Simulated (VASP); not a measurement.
**BaHfO3: optical spectrum**

Wanted: where BaHfO3 absorbs light, and how strongly it screens. The cell has space group P4mm, a computed entry that need not be the common form of this compound. Within 0.03 Å the cell has the higher symmetry Pm-3m, so small anisotropies below come from that deviation of the entry. The start is a computed cell from the Materials Project.

Calculated with VASP 6.6.1; PBE; plane waves and PAW (Hf_sv_GW, Ba_sv_GW, O), in the first sound run; inputs show where later runs differ.

**1. Starting point**

Symmetry: P4mm, No. 99, tetragonal system. Conventional cell: a = 4.170 Å, b = 4.170 Å, c = 4.170 Å, α = 90.00°, β = 90.00°, γ = 90.00°. Nearest to Hf lie 6 O at 2.08 to 2.09 Å. Nearest to Ba lie 12 O at 2.94 to 2.96 Å. O has 2 Hf at 2.08 to 2.09 Å and 4 Ba at 2.95 Å nearest. O has 2 Hf at 2.08 Å and 4 Ba at 2.94 to 2.96 Å nearest. Farther neighbours and most contacts between anions are not listed.

**2. Ground state**

The ground state comes first.

The input, INCAR:

```
SYSTEM = BaHfO3
PREC = Accurate
ENCUT = 520
EDIFF = 1E-07
NELM = 100
ISMEAR = 0
SIGMA = 0.05
LREAL = .FALSE.
ALGO = Normal
GGA = PE
NBANDS = 26
LASPH = .TRUE.
LORBIT = 11
LWAVE = .FALSE.
LCHARG = .FALSE.
KPAR = 4
```

The input, POSCAR:

```
BaHfO3
1.0
    4.1695667999      0.0000000000      0.0000000000
    0.0000000000      4.1695667999      0.0000000000
    0.0000000000      0.0000000000      4.1703766343
Hf Ba O
1 1 3
Direct
    0.0000000000      0.0000000000      0.4978753300
    0.5000000000      0.5000000000      0.9964249600
    0.0000000000      0.0000000000      0.9979412200
    0.5000000000      0.0000000000      0.4988901400
    0.0000000000      0.5000000000      0.4988901400
```

The input, KPOINTS:

```
Automatic mesh
0
Gamma
6 6 6
0 0 0
```

Potentials, in the order of the species: Hf_sv_GW, Ba_sv_GW and O (PBE family, release 64).

On the command line:

```
mpirun -np 4 vasp_std
```

Planned after this: spectrum; static response with local fields; spectrum at LDA. Settings of the main run: PAW datasets (Hf_sv_GW, Ba_sv_GW, O), PAW release PBE 64, 8×8×8 k-mesh, ENCUT 520 eV, ISMEAR 0, SIGMA 0.05 eV.

Before running: what should come out for the results at each level?

Local fields, and the bands above those summed, take the mean static value from 4.67 to 4.64. Within 0.03 Å the cell has the higher symmetry Pm-3m, so small anisotropies below come from that deviation of the entry. Excitons and quasiparticle shifts are absent, so the onset can't be set against measurement and its shape can differ.

- PBE, independent particles: eps xx at zero frequency 4.67, centre of weight of eps2 xx, over the range kept, at 11.92 eV, mesh 8×8×8
- LDA, independent particles: eps xx at zero frequency 4.83, centre of weight of eps2 xx, over the range kept, at 11.74 eV, mesh 8×8×8
- PBE, with local fields: eps 4.64, 4.64, 4.64

Spin-orbit coupling is left out; with Hf and Ba in the cell it can split or shift band edges, by an amount that depends on which atoms form them and isn't tested here. The given cell is kept, although it stands at +4.1 GPa at PBE and ENCUT = 520 eV, which holds the mismatch of the given cell with this functional and any basis-set error.

Measured cost of this study's runs, whether or not they are used above (VASP, BaHfO3, 5 atoms, cutoff 520 eV), all on 4 MPI ranks of Intel Xeon 6975P-C (Granite Rapids), shared host:

| run | level | k-mesh | wall time |
| --- | --- | --- | --- |
| SCF | PBE | 6×6×6 | 13 s |
| SCF and optical response | PBE | 8×8×8 | 32 s |
| dielectric response | PBE | 8×8×8 | 4.7 min |
| SCF and optical response | LDA | 8×8×8 | 27 s |

[Lines on the potential files, build, host, timing and source positions are cut from VASP's logs without a mark.]

[Logs are printed without paths, hosts, clocks, repeated set-up lines and the standing remarks that a program may print on its own settings, such as how far it seeks lower states.]

[Hosts, paths, dates, database ids (printed as entryN), source tags and the programs' standing remarks are cut or masked in the printed files.]
